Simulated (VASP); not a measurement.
# TlCl: convergence, relaxation of the atoms

TlCl, slab, 10 atoms in the cell. PBE, relaxation of the atoms; PAW potentials Tl_d, Cl (PBE set). VASP 6.6.1.

Wanted: energy within 1 meV/atom; two shortest distances of each atom within 0.01 Å.

POSCAR:
```
TlCl
1.0
    3.8340000000      0.0000000000      0.0000000000
    0.0000000000      5.4220947981      0.0000000000
    0.0000000000      0.0000000000     25.8441895963
Tl Cl
5 5
Selective dynamics
Direct
    0.0000000000      0.5000000000      0.2902010000  F F F
    0.0000000000      0.0000000000      0.3951000000  F F F
   -0.0097030000      0.5074250000      0.5009770000  T T T
    0.0053150000      0.0003630000      0.6063650000  T T T
   -0.0133080000      0.4979180000      0.7085070000  T T T
    0.5000000000      0.0000000000      0.2902010000  F F F
    0.5000000000      0.5000000000      0.3951000000  F F F
    0.4950200000      0.0165350000      0.5026990000  T T T
    0.4510080000      0.4758630000      0.6044310000  T T T
    0.4923710000      0.0027300000      0.7103820000  T T T
```

The series start from Force threshold EDIFFG (eV/Å): -0.02; Electronic threshold EDIFF (eV): 1e-6; Relaxation method: conjugate gradient, POTIM 0.5; Mixing and least electronic steps: default. Each series keeps the choices made before it, and each single choice may use up half of a tolerance.

## Force threshold EDIFFG (eV/Å)

| Force threshold EDIFFG (eV/Å) | Energy less reference (meV/atom) | Two shortest distances of each atom, largest deviation (Å) | Time (s) |
|---|---|---|---|
| -0.1 | 3.1 | 0.159 | 54 |
| -0.05 | 1.1 | 0.190 | 137 |
| -0.03 | 0.9 | 0.177 | 151 |
| -0.02 | 0.5 | 0.123 | 238 |
| -0.01 | 0.5 | 0.116 | 289 |
| -0.005 | 0.5 | 0.105 | 357 |
| -0.002 (reference) | 0.0 | 0.000 | 616 |

Chosen: -0.002; the next looser run is off by more than half of the tolerance, so convergence isn't shown beyond this value.

## Electronic threshold EDIFF (eV)

| Electronic threshold EDIFF (eV) | Energy less reference (meV/atom) | Two shortest distances of each atom, largest deviation (Å) | Time (s) |
|---|---|---|---|
| 0.001 | no result | no result | 435 |
| 0.0001 | 0.5 | 0.118 | 262 |
| 1e-5 | 0.0 | 0.013 | 547 |
| 1e-6 | 0.0 | 0.004 | 616 |
| 1e-7 (reference) | 0.0 | 0.000 | 697 |

Chosen: 1e-6, the loosest value from which every tighter one stays within half of the tolerance.

## Relaxation method

| Relaxation method | Energy less reference (meV/atom) | Two shortest distances of each atom, largest deviation (Å) | Time (s) |
|---|---|---|---|
| conjugate gradient, POTIM 0.5 | 0.0 | 0.000 | 616 |
| conjugate gradient, POTIM 0.2 | 0.0 | 0.003 | 541 |
| conjugate gradient, POTIM 1.0 | 0.0 | 0.002 | 498 |
| quasi-Newton, POTIM 0.5 | no result | no result | 636 |
| quasi-Newton, POTIM 0.3, 10 steps kept | no result | no result | 673 |
| quasi-Newton, POTIM 0.5, at least 5 electronic steps | no result | no result | 672 |
| damped dynamics, POTIM 0.2, SMASS 0.4 | no result | no result | 568 |
| damped dynamics, POTIM 0.4, SMASS 0.8 | no result | no result | 608 |
| velocity quench, POTIM 0.1 | no result | no result | 596 |

Chosen: conjugate gradient, POTIM 0.5; no other choice that stays within half of the tolerance saves 30 % of the time.

## Mixing and least electronic steps

| Mixing and least electronic steps | Energy less reference (meV/atom) | Two shortest distances of each atom, largest deviation (Å) | Time (s) |
|---|---|---|---|
| default | 0.0 | 0.000 | 616 |
| MAXMIX 40 | 0.0 | 0.004 | 626 |
| NELMIN 4 | 0.0 | 0.002 | 568 |
| NELMIN 4, MAXMIX 40 | 0.0 | 0.002 | 577 |
| ALGO Fast | 0.4 | 0.099 | 296 |

Chosen: default.

## All choices together

| Input | Energy less reference (meV/atom) | Two shortest distances of each atom, largest deviation (Å) | Time (s) |
|---|---|---|---|
| program defaults (naive) | 1.1 | 0.213 | 79 |
| chosen settings | 0.0 | 0.004 | 616 |
| reference settings throughout | 0.0 | 0.000 | 697 |

The chosen settings stay within the tolerance of the reference run, but the reference itself isn't shown to be converged in: Force threshold EDIFFG (eV/Å).

## The input

INCAR:
```
SYSTEM = TlCl
PREC = Normal ; ENCUT = 300
EDIFF = 1E-6 ; ISMEAR = 1
SIGMA = 0.1 ; LREAL = .False.
LASPH = .True. ; NELM = 100
ALGO = Normal ; LWAVE = .False.
LCHARG = .False. ; IBRION = 2
NSW = 150 ; ISIF = 2
EDIFFG = -0.002 ; POTIM = 0.5
KPAR = 8
```

KPOINTS:
```
k-points
0
Gamma
  6 4 1
```

Commands:
```
cat potpaw_PBE.64/Tl_d/POTCAR potpaw_PBE.64/Cl/POTCAR > POTCAR
mpirun -np 8 vasp_std > vasp.out
```

The chosen input took VASP 6.6.1 616 s on 8 cores (Intel Xeon 6975P-C (Granite Rapids)), a shared host.

## An input that fails: no relaxation method typed, so the run becomes molecular dynamics without a time step

VASP's message: Fatal error! IBRION=0, but no entry for POTIM on file INCAR. MUST be specified!.

Changes against the starting input:
```
- IBRION = 2
- POTIM = 0.5
```
